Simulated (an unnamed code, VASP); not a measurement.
## MnNi3 in two plane-wave programs

Wanted: the spread between two codes on one cell, functional and k mesh.

Main program and level: unnamed code; plane waves, with VASP 6.6.1 beside it; single point at PBEsol, DFT+U.

**1. Starting point**

The structure is cubic, space group Pm-3m (No. 221). The conventional cell has a = 3.593 Å, b = 3.593 Å, c = 3.593 Å, α = 90.00°, β = 90.00°, γ = 90.00°. Ni has 8 Ni at 2.54 Å and 4 Mn at 2.54 Å nearest. Nearest to Mn lie 12 Ni at 2.54 Å. Farther neighbours are not listed.

**2. VASP: single point, PBEsol, DFT+U**

A single point gives forces, pressure and levels at one fixed geometry, so differences don't come from the geometry; what else differs is listed under the comparison.

Lines of VASP's logs that name or quote its potential files are left out.

Contents of INCAR:

```
SYSTEM = MnNi3
PREC = Accurate
ENCUT = 350
EDIFF = 1E-06
NELM = 150
ISMEAR = 0
SIGMA = 0.05
LREAL = .FALSE.
ALGO = Normal
GGA = PS
NBANDS = 32
ISPIN = 2
MAGMOM = 1 1 -1 -4
LDAU = .TRUE.
LDAUTYPE = 2
LDAUL = 2 2
LDAUU = 5 2
LDAUJ = 0 0
LDAUPRINT = 1
LASPH = .TRUE.
LMAXMIX = 4
LORBIT = 11
LWAVE = .FALSE.
LCHARG = .TRUE.
KPAR = 2
AMIX = 0.2
BMIX = 1E-04
AMIX_MAG = 0.8
BMIX_MAG = 1E-04
```

Contents of POSCAR:

```
MnNi3
1.0
    3.5930000000      0.0000000000      0.0000000000
    0.0000000000      3.5930000000      0.0000000000
    0.0000000000      0.0000000000      3.5930000000
Ni Mn
3 1
Direct
    0.5000000000      0.5000000000      0.0000000000
    0.5000000000      0.0000000000      0.5000000000
    0.0000000000      0.5000000000      0.5000000000
    0.0000000000      0.0000000000      0.0000000000
```

Contents of KPOINTS:

```
Automatic mesh
0
Gamma
6 6 6
0 0 0
```

Potentials, in the order of the species: Ni and Mn (PBE family, release 64).

Command:

```
> mpirun -np 2 vasp_std
```

Numbers of over 12 decimals in the logs are rounded to 6 here.

What it wrote:

```text
[banner, memory and clock lines left out]
running    2 mpi-ranks, on    1 nodes
 distrk:  each k-point on    1 cores,    2 groups
 distr:  one band on    1 cores,    1 groups

 POSCAR found type information on POSCAR NiMn
 POSCAR found :  2 types and       4 ions
|                                                                             |
|               ----> ADVICE to this user running VASP <----                  |
|                                                                             |
|     You enforced a specific xc type in the INCAR file but a different       |
|     [... a line on the potential file left out ...]
|     I HOPE YOU KNOW WHAT YOU ARE DOING!                                     |
|                                                                             |

 LDA part: xc-table for (Slater+PW92), standard interpolation
 POSCAR, INCAR and KPOINTS ok, starting setup
 FFT: planning ... GRIDC
 FFT: planning ... GRID_SOFT
 FFT: planning ... GRID
 WAVECAR not read
 entering main loop
       N       E                     dE             d eps       ncg     rms          rms(c)
DAV:   1     0.205013451268E+03    0.20501E+03   -0.12567E+04  5552   0.121E+03
DAV:   2    -0.574201198829E+01   -0.21076E+03   -0.19706E+03  5168   0.261E+02
DAV:   3    -0.204822032254E+02   -0.14740E+02   -0.14358E+02  5944   0.923E+01
DAV:   4    -0.206946528941E+02   -0.21245E+00   -0.21233E+00  5656   0.113E+01
DAV:   5    -0.207054798112E+02   -0.10827E-01   -0.10826E-01  7896   0.236E+00    0.191E+01
DAV:   6    -0.180264553360E+02    0.26790E+01   -0.13090E+01  6752   0.531E+01    0.183E+01
DAV:   7    -0.175041476279E+02    0.52231E+00   -0.53246E+00  7048   0.503E+01    0.960E+00
DAV:   8    -0.174095963705E+02    0.94551E-01   -0.11174E+00  7048   0.290E+01    0.776E+00
DAV:   9    -0.173850898200E+02    0.24507E-01   -0.30515E-01  6904   0.135E+01    0.601E+00
DAV:  10    -0.174945217066E+02   -0.10943E+00   -0.13830E-01  7392   0.779E+00    0.470E+00
DAV:  11    -0.175624215039E+02   -0.67900E-01   -0.81487E-02  7352   0.748E+00    0.318E+00
DAV:  12    -0.177081369347E+02   -0.14572E+00   -0.88071E-02  8272   0.706E+00    0.257E+00
DAV:  13    -0.177427339305E+02   -0.34597E-01   -0.27342E-02  6344   0.143E+00    0.281E+00
DAV:  14    -0.175926247436E+02    0.15011E+00   -0.17472E-01  6904   0.615E+00    0.202E+00
[...]
DAV:  25    -0.175386689959E+02    0.34246E-03   -0.64667E-04  7504   0.535E-01    0.148E-01
DAV:  26    -0.175387943940E+02   -0.12540E-03   -0.19820E-04  7976   0.303E-01    0.151E-01
DAV:  27    -0.175388064165E+02   -0.12023E-04   -0.16330E-04  7592   0.198E-01    0.840E-02
DAV:  28    -0.175388302265E+02   -0.23810E-04   -0.36970E-05  7752   0.135E-01    0.775E-02
DAV:  29    -0.175388575594E+02   -0.27333E-04   -0.67390E-05  8024   0.165E-01    0.265E-02
DAV:  30    -0.175388623720E+02   -0.48126E-05   -0.38412E-05  7632   0.166E-01    0.104E-02
DAV:  31    -0.175388668878E+02   -0.45158E-05   -0.24723E-05  8632   0.715E-02    0.494E-03
DAV:  32    -0.175388677398E+02   -0.85201E-06   -0.55577E-06  5496   0.238E-02
   1 F= -.17538868E+02 E0= -.17536276E+02  d E =-.518283E-02  mag=    -3.9551
```

Parts of OUTCAR (step 2):

```text
ion  position               nearest neighbor table
   1  0.500  0.500  0.000-   2 2.54   3 2.54   4 2.54   2 2.54   3 2.54   2 2.54   4 2.54   2 2.54
                             3 2.54   4 2.54   3 2.54   4 2.54
   2  0.500  0.000  0.500-   1 2.54   3 2.54   4 2.54   1 2.54   4 2.54   1 2.54   3 2.54   1 2.54
                             3 2.54   4 2.54   4 2.54   3 2.54
   3  0.000  0.500  0.500-   1 2.54   2 2.54   4 2.54   1 2.54   4 2.54   2 2.54   4 2.54   4 2.54
                             1 2.54   2 2.54   1 2.54   2 2.54
   4  0.000  0.000  0.000-   1 2.54   2 2.54   3 2.54   2 2.54   3 2.54   1 2.54   3 2.54   3 2.54
                             1 2.54   2 2.54   2 2.54   1 2.54

  LATTYP: Found a simple cubic cell.
 ALAT       =     3.5930000000

 Subroutine GETGRP returns: Found 48 space group operations
 (whereof 48 operations were pure point group operations)

The static configuration has the point symmetry O_h .

 Found     40 irreducible k-points:

   k-points           NKPTS =     40   k-points in BZ     NKDIM =     40   number of bands    NBANDS=     32

   dimension x,y,z NGX =    24 NGY =   24 NGZ =   24
   dimension x,y,z NGXF=    48 NGYF=   48 NGZF=   48

   ENCUT  =  350.0 eV  25.72 Ry    5.07 a.u.   5.48  5.48  5.48*2*pi/ulx,y,z

   NELECT =      37.0000    total number of electrons

 k-points in reciprocal lattice and weights: Automatic mesh
   0.00000000  0.00000000  0.00000000       0.005
   0.16666667  0.00000000  0.00000000       0.009
   0.00000000  0.16666667  0.00000000       0.019
   0.33333333  0.00000000  0.00000000       0.009
   0.00000000  0.33333333  0.00000000       0.019
   0.50000000  0.00000000  0.00000000       0.005
   0.00000000  0.50000000  0.00000000       0.009
   0.16666667  0.16666667  0.00000000       0.037
   0.00000000  0.16666667  0.16666667       0.019
[...]
0.33333333  0.50000000  0.50000000       0.009
   0.50000000  0.50000000  0.50000000       0.005

atom =   1  type =  1  l = 2

 onsite density matrix

spin component  1

  0.9002 -0.0000 -0.0000  0.0000 -0.0000
 -0.0000  0.9038  0.0000  0.0000 -0.0000
 -0.0000  0.0000  0.9254 -0.0000  0.0020
  0.0000  0.0000 -0.0000  0.7989  0.0000
 -0.0000 -0.0000  0.0020  0.0000  0.8717

spin component  2

  0.9086 -0.0000  0.0000 -0.0000 -0.0000
 -0.0000  0.5113 -0.0000 -0.0000  0.0000
  0.0000 -0.0000  0.9228  0.0000  0.0114
 -0.0000 -0.0000  0.0000  0.9160  0.0000
 -0.0000  0.0000  0.0114  0.0000  0.9136

 occupancies and eigenvectors

  o =  0.5113  v =  0.0000  0.0000  0.0000  0.0000  0.0000  0.0000  1.0000 -0.0000  0.0000 -0.0000      0.0000  0.0000  0.0000  0.0000  0.0000  0.0000  0.0000  0.0000  0.0000  0.0000
  o =  0.7989  v =  0.0000 -0.0000 -0.0000 -1.0000 -0.0000  0.0000  0.0000  0.0000  0.0000  0.0000      0.0000  0.0000  0.0000  0.0000  0.0000  0.0000  0.0000  0.0000  0.0000  0.0000
  o =  0.8716  v =  0.0000  0.0000 -0.0367 -0.0000  0.9993  0.0000  0.0000  0.0000  0.0000  0.0000      0.0000  0.0000  0.0000  0.0000  0.0000  0.0000  0.0000  0.0000  0.0000  0.0000
  o =  0.9002  v =  1.0000  0.0000  0.0000  0.0000  0.0000  0.0000  0.0000  0.0000  0.0000  0.0000      0.0000  0.0000  0.0000  0.0000  0.0000  0.0000  0.0000  0.0000  0.0000  0.0000
  o =  0.9038  v =  0.0000 -1.0000  0.0000  0.0000  0.0000  0.0000  0.0000  0.0000  0.0000  0.0000      0.0000  0.0000  0.0000  0.0000  0.0000  0.0000  0.0000  0.0000  0.0000  0.0000
[...]
-0.0000 -0.0000  0.0032  0.0000  0.0853

spin component  2

  0.8660 -0.0000  0.0000 -0.0000  0.0000
 -0.0000  0.8658  0.0000 -0.0000 -0.0000
  0.0000  0.0000  0.8959  0.0000  0.0036
 -0.0000 -0.0000  0.0000  0.8660  0.0000
  0.0000 -0.0000  0.0036  0.0000  0.8917

 occupancies and eigenvectors

  o =  0.0835  v =  0.0000  0.0000 -0.5000  0.0000  0.8660  0.0000  0.0000  0.0000  0.0000  0.0000      0.0000  0.0000  0.0000  0.0000  0.0000  0.0000  0.0000  0.0000  0.0000  0.0000
  o =  0.0909  v =  0.0000 -0.0000  0.8660 -0.0000  0.5000  0.0000  0.0000  0.0000  0.0000  0.0000      0.0000  0.0000  0.0000  0.0000  0.0000  0.0000  0.0000  0.0000  0.0000  0.0000
  o =  0.1118  v =  0.0000  1.0000  0.0000 -0.0000 -0.0000  0.0000  0.0000  0.0000  0.0000  0.0000      0.0000  0.0000  0.0000  0.0000  0.0000  0.0000  0.0000  0.0000  0.0000  0.0000
  o =  0.1239  v =  1.0000  0.0000  0.0000  0.0000  0.0000  0.0000  0.0000  0.0000  0.0000  0.0000      0.0000  0.0000  0.0000  0.0000  0.0000  0.0000  0.0000  0.0000  0.0000  0.0000
  o =  0.1239  v =  0.0000 -0.0000 -0.0000 -1.0000 -0.0000  0.0000  0.0000  0.0000  0.0000  0.0000      0.0000  0.0000  0.0000  0.0000  0.0000  0.0000  0.0000  0.0000  0.0000  0.0000
  o =  0.8658  v =  0.0000  0.0000  0.0000  0.0000  0.0000  0.0000 -1.0000 -0.0000 -0.0000 -0.0000      0.0000  0.0000  0.0000  0.0000  0.0000  0.0000  0.0000  0.0000  0.0000  0.0000
  o =  0.8660  v =  0.0000  0.0000  0.0000  0.0000  0.0000  1.0000  0.0000  0.0000  0.0000  0.0000      0.0000  0.0000  0.0000  0.0000  0.0000  0.0000  0.0000  0.0000  0.0000  0.0000
  o =  0.8660  v =  0.0000  0.0000  0.0000  0.0000  0.0000  0.0000  0.0000 -0.0000 -1.0000  0.0000      0.0000  0.0000  0.0000  0.0000  0.0000  0.0000  0.0000  0.0000  0.0000  0.0000
  o =  0.8896  v =  0.0000  0.0000  0.0000  0.0000  0.0000  0.0000  0.0000  0.5000 -0.0000 -0.8660      0.0000  0.0000  0.0000  0.0000  0.0000  0.0000  0.0000  0.0000  0.0000  0.0000
  o =  0.8979  v =  0.0000  0.0000  0.0000  0.0000  0.0000  0.0000  0.0000 -0.8660  0.0000 -0.5000      0.0000  0.0000  0.0000  0.0000  0.0000  0.0000  0.0000  0.0000  0.0000  0.0000

 average (electrostatic) potential at core
       1 -82.0978       2 -82.0978       3 -81.9508       4 -41.9270

 E-fermi :   7.4424

 spin component 1
 k-point     1 :       0.0000    0.0000    0.0000
  band No.  band energies     occupation
    ...
     10       5.6679      1.00000
     11       5.9152      1.00000
     12       6.0635      1.00000
     13       6.2801      1.00000
     14       7.0294      1.00000
     15       7.9573      0.00000
     16       7.9573      0.00000
     17       9.6784      0.00000
     18       9.8083      0.00000
     19      10.4342      0.00000
    ...

 k-point     2 :       0.1667    0.0000    0.0000
  band No.  band energies     occupation
    ...
     10       5.7211      1.00000
     11       5.9250      1.00000
     12       6.0641      1.00000
     13       6.1613      1.00000
     14       6.8779      1.00000
     15       7.4459      0.46067
     16       7.4459      0.46067
     17       8.5798      0.00000
     18       9.6944      0.00000
     19       9.6944      0.00000
    ...

 k-point     3 :       0.0000    0.1667    0.0000
  band No.  band energies     occupation
    ...
     10       5.6744      1.00000
     11       5.7410      1.00000
     12       5.8162      1.00000
     13       6.2585      1.00000
     14       6.9285      1.00000
     15       7.5317      0.00579
     16       7.9569      0.00000
     17       8.5677      0.00000
     18       9.6167      0.00000
     19       9.6269      0.00000
    ...

 k-point     4 :       0.3333    0.0000    0.0000
  band No.  band energies     occupation
    ...
     13       6.0649      1.00000
     14       6.4436      1.00000
     15       6.5834      1.00000
     16       6.5834      1.00000
     17       6.6106      1.00000
     18       9.2574      0.00000
     19       9.2574      0.00000
     20       9.5740      0.00000
     21      10.1076      0.00000
     22      10.4781      0.00000
    ...

 k-point     5 :       0.0000    0.3333    0.0000
  band No.  band energies     occupation
    ...
     12       5.6638      1.00000
     13       6.1580      1.00000
     14       6.4714      1.00000
     15       6.7984      1.00000
     16       6.9091      1.00000
     17       7.9558      0.00000
     18       9.0740      0.00000
     19       9.1536      0.00000
     20       9.4078      0.00000
     21      10.1339      0.00000
    ...

 k-point     6 :       0.5000    0.0000    0.0000
  band No.  band energies     occupation
    ...
     13       6.0265      1.00000
     14       6.0458      1.00000
     15       6.0458      1.00000
     16       6.0652      1.00000
     17       6.1196      1.00000
     18       9.0808      0.00000
     19       9.0808      0.00000
     20       9.4948      0.00000
     21      10.0545      0.00000
     22      10.4654      0.00000
    ...

  Total       -3.1906768     -4.0444596     -4.0444596      0.0000000      0.0000000      0.0000000
  in kB     -110.2101897   -139.7009744   -139.7009744      0.0000000      0.0000000      0.0000000
  external PRESSURE =    -129.8707129 kB  Pullay stress =       0.0000000 kB

  energy-cutoff  :      350.00
  volume of cell :       46.38
      direct lattice vectors                 reciprocal lattice vectors
     3.593000000  0.000000000  0.000000000     0.278318954  0.000000000  0.000000000
     0.000000000  3.593000000  0.000000000     0.000000000  0.278318954  0.000000000
     0.000000000  0.000000000  3.593000000     0.000000000  0.000000000  0.278318954

 POSITION                                       TOTAL-FORCE (eV/Angst)
 -----------------------------------------------------------------------------------
      1.79650      1.79650      0.00000         0.000000      0.000000      0.000000
      1.79650      0.00000      1.79650         0.000000      0.000000      0.000000
      0.00000      1.79650      1.79650         0.000000      0.000000      0.000000
      0.00000      0.00000      0.00000         0.000000      0.000000      0.000000
 -----------------------------------------------------------------------------------
    total drift:                                0.000000     -0.000000     -0.000000

  FREE ENERGIE OF THE ION-ELECTRON SYSTEM (eV)
  ---------------------------------------------------
  free  energy   TOTEN  =       -17.5388677398 eV

  energy  without entropy=      -17.5336849055  energy(sigma->0) =      -17.53627632

 total charge
# of ion       s       p       d       tot
------------------------------------------
    1        0.485   0.423   8.542   9.450
    2        0.485   0.423   8.542   9.450
    3        0.472   0.418   8.564   9.454
    4        0.365   0.334   4.898   5.597
--------------------------------------------------
tot          1.808   1.598  30.545  33.951

 magnetization (x)
# of ion       s       p       d       tot
------------------------------------------
    1        0.019   0.032   0.227   0.278
    2        0.019   0.032   0.227   0.278
    3        0.022   0.015  -0.577  -0.540
    4       -0.022  -0.032  -3.844  -3.898
--------------------------------------------------
tot          0.038   0.047  -3.967  -3.882

[... 6 further parts left out ...]
```

The magnetic state follows from one typed start and may not be the lowest. A U on the itinerant d states of such a compound is hard to justify; it moves the bands at the Fermi level and favours large moments. The data set Mn keeps the semicore shell frozen, which is cheaper and a little less accurate.

(Continued in part 2 of 2.)

[Lines on the potential files, build, host, timing and source positions are cut from VASP's logs without a mark.]

[Logs are printed without paths, hosts, clocks, repeated set-up lines and the standing remarks that a program may print on its own settings, such as how far it seeks lower states.]

[Hosts, paths, dates, database ids (printed as entryN), source tags and the programs' standing remarks are cut or masked in the printed files.]
